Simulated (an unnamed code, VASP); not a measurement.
# Cross-check of GaAs between VASP and the unnamed code, part 2 of 2

Wanted: the spread between two codes on one cell, functional and k mesh. The cell is taken from a series of VASP runs on this material, whose earlier steps may have relaxed, scaled or displaced it; both programs get it as it stands.

VASP 6.6.1 and the unnamed code.

So far. Step 4 (Side by side): The walks stopped with 0.04 GPa left in the unnamed code and 0.01 GPa in VASP; each walk ends within a tolerance, so the volume difference is uncertain by about these residues over the bulk modulus, most in soft cells.

**5. The unnamed code: zone-centre phonons, r2SCAN**

Level of this step: the unnamed code beside VASP: Kohn-Sham DFT, plane waves, r2SCAN (unnamed code).

Second derivatives magnify differences that forces hide, and they need a tight electronic threshold. The cell compared in this pair holds 45.51 Å³, against 45.18 Å³ for the pair before.

The cell is taken from a series of VASP runs on this material, whose earlier steps may have relaxed, scaled or displaced it; both programs get it as it stands.

File input.yaml:

```yaml
crystal:
  lattice:
    - [0.0, 2.8337141344, 2.8337141344]
    - [2.8337141344, 0.0, 2.8337141344]
    - [2.8337141344, 2.8337141344, 0.0]
  atoms:
    - { symbol: As, position: [0.75, 0.75, 0.75] }
    - { symbol: Ga, position: [0.0, 0.0, 0.0] }
hamiltonian:
  xc: r2scan
  pseudopotentials: { kind: paw }
kpoints:
  mp_grid: { grid: [10, 10, 10] }
scf:
  occupations: { method: gaussian, width: 0.03 }
phonons:
  method: dfpt
  qpoints: [[0, 0, 0]]
```

Command:

```console
> dft run input.yaml --threads 4 --pin off --max-ram 9216MiB --backend cpu --events-out ev --progress --plain --runs-dir out
```

Numbers of over 12 decimals in the logs are rounded to 6 here.

What it wrote:

```text
[...]
Crystal: 2 atoms, lattice volume = 45.509 Å³
Basis set: ecut = 500 eV, 1139 PW (Γ), exchange–correlation on 150×150×150 points (125 copies of the dense FFT grid, shifted against one another)
Bands: 18, of which v1, the nominal top of the filled ones, is band 14 counted from 1 (13 counted from 0)
Symmetry: 24 space group operations
k-points: 171 of 1000 (irreducible under 4 space group operations, time reversal used)
[...]
ASR residual per site (eV/Å²): 7.38e-6 4.08e-5
  Γ frequencies (cm⁻¹): 0.00 0.00 0.00 265.03 265.03 265.03
  non-analytic LO–TO correction: not included (Born effective charges unavailable; polar crystals: no LO–TO splitting at Γ)
--- Phonons (arbitrary-q DFPT): 1 explicit q-point ---
  q = [0, 0, 0] (of the zone-centre solve; hermiticity 5.11e-6, symmetrization 1.10e-12): -0.00 -0.00 0.00 265.03 265.03 265.03
  sum rule: each row above includes the acoustic sum rule's correction from the zone centre's row sums; it moved no ω² by more than (0.40 cm⁻¹)²
[key lines of the parts left out:]
SCF converged after 9 iterations
Free energy (F): -8655.757312 eV
Fermi energy:    8.316966 eV
```

Run time: 28 s. Hardware: 4 threads of Arm Neoverse V2, shared host; peak memory 1.4 GiB; 1.8 min of CPU time.

**6. VASP: zone-centre phonons, r2SCAN**

The same cell, functional, mesh and smearing now go to VASP, with its own data sets and cutoff.

File INCAR:

```
SYSTEM = GaAs
PREC = Accurate
ENCUT = 450
EDIFF = 1E-08
NELM = 100
ISMEAR = 0
SIGMA = 0.03
LREAL = .FALSE.
ALGO = Normal
METAGGA = R2SCAN
LASPH = .TRUE.
NBANDS = 15
LORBIT = 11
LWAVE = .FALSE.
LCHARG = .FALSE.
KPAR = 4
IBRION = 6
NFREE = 2
POTIM = 0.015
NSW = 1
ISIF = 2
```

File POSCAR:

```
GaAs
1.0
    0.0000000000      2.8337141344      2.8337141344
    2.8337141344      0.0000000000      2.8337141344
    2.8337141344      2.8337141344      0.0000000000
As Ga
1 1
Direct
    0.7500000000      0.7500000000      0.7500000000
    0.0000000000      0.0000000000      0.0000000000
```

File KPOINTS:

```
Automatic mesh
0
Gamma
10 10 10
0 0 0
```

Potentials, in the order of the species: As and Ga_d (PBE family, release 64).

Command:

```console
> mpirun -np 4 vasp_std
```

What it wrote:

```text
[banner, memory and clock lines left out]
running    4 mpi-ranks, on    1 nodes
[...]
[... a notice as in an earlier step ...]

 LDA part: xc-table for (None), standard interpolation
 POSCAR, INCAR and KPOINTS ok, starting setup
[...]
entering main loop
       N       E                     dE             d eps       ncg     rms          rms(c)
DAV:   1     0.612046527895E+02    0.61205E+02   -0.86926E+03  1433   0.158E+03
DAV:   2    -0.228381809305E+02   -0.84043E+02   -0.80767E+02  1550   0.305E+02
DAV:   3    -0.290450725723E+02   -0.62069E+01   -0.61840E+01  1683   0.692E+01
DAV:   4    -0.291363847583E+02   -0.91312E-01   -0.91296E-01  1728   0.925E+00
[...]
DAV:  14    -0.270555728690E+02   -0.33001E-06   -0.93179E-09  1321   0.159E-03    0.806E-05
DAV:  15    -0.270555728049E+02    0.64130E-07   -0.70201E-10  1013   0.331E-04    0.384E-05
DAV:  16    -0.270555727956E+02    0.92896E-08   -0.21552E-10   964   0.213E-04
   1 F= -.27055573E+02 E0= -.27055573E+02  d E =-.978997E-22
[... from here on, the cycles between the ionic steps are left out ...]
   2 F= -.27054512E+02 E0= -.27054512E+02  d E =-.121814E-13
   3 F= -.27054509E+02 E0= -.27054509E+02  d E =-.483234E-15
   4 F= -.27054404E+02 E0= -.27054404E+02  d E =-.535993E-15
   5 F= -.27054406E+02 E0= -.27054406E+02  d E =-.583592E-14
 Finite differences progress:
  Degree of freedom:   2/  2
  Displacement:        2/  2
  Total:               4/  4
```

From OUTCAR (step 6):

```text
  Total       -0.0034447      0.0044697      0.0044697      0.0000000      0.1005604      0.0000000
  in kB       -0.1212746      0.1573574      0.1573574      0.0000000      3.5402936      0.0000000
  external PRESSURE =       0.0644801 kB  Pullay stress =       0.0000000 kB

 POSITION                                       TOTAL-FORCE (eV/Angst)
 -----------------------------------------------------------------------------------
      4.25057      4.25057      4.25057        -0.147185     -0.000000     -0.000000
     -0.01500      0.00000      0.00000         0.147185      0.000000      0.000000
 -----------------------------------------------------------------------------------
    total drift:                                0.013699      0.000011      0.000013

  FREE ENERGIE OF THE ION-ELECTRON SYSTEM (eV)
  ---------------------------------------------------
  free  energy   TOTEN  =       -27.0544058802 eV

  energy  without entropy=      -27.0544058802  energy(sigma->0) =      -27.05440588

[... 1 part as in an earlier step ...]

[... 2 further parts left out ...]
[key lines of the parts left out:]
E-fermi :   3.7965
```

**7. Side by side**

What differs besides the data sets and the points named for the pairs above, as far as they apply: VASP keeps PBE cores, the unnamed code makes them for the functional; the cutoff is 500 eV in the unnamed code and 450 eV in VASP; VASP uses finite displacements, the unnamed code perturbation theory. Total energies have different zeros and are not compared.

Compared:

| quantity | unnamed code | VASP | difference |
| --- | --- | --- | --- |
| optical mode 1 to 3 (cm⁻¹) | 265.0 | 269.0 | -1.47 % |

Modes are paired by rising frequency and degeneracy, not by their patterns, so a pair may still set unlike modes beside each other.

**8. What came out**

```json
{"difference in volume (relaxation of cell and atoms, PBEsol)": "-0.16 %", "r.m.s. difference of the optical zone-centre modes, each program's sorted by frequency (zone-centre phonons, r2SCAN)": "3.9 cm⁻¹", "difference in optical mode 1 to 3 (zone-centre phonons, r2SCAN)": "-1.5 %"}
```

The difference in volume is -0.16 % (relaxation of cell and atoms, PBEsol), within the 1.2 % picked in this series as the mark of a large difference, as far as the stopping tolerances let one tell. Among the rows given in per cent, the largest difference of the zone-centre phonons, r2SCAN pair is in optical mode 1 to 3, -1.5 %. Such differences can come from data sets, numerical settings and the points named under the comparisons, not from the functional's error against experiment.

[Lines on the potential files, build, host, timing and source positions are cut from VASP's logs without a mark.]

[Logs are printed without paths, hosts, clocks, repeated set-up lines and the standing remarks that a program may print on its own settings, such as how far it seeks lower states.]

[Hosts, paths, dates, database ids (printed as entryN), source tags and the programs' standing remarks are cut or masked in the printed files.]
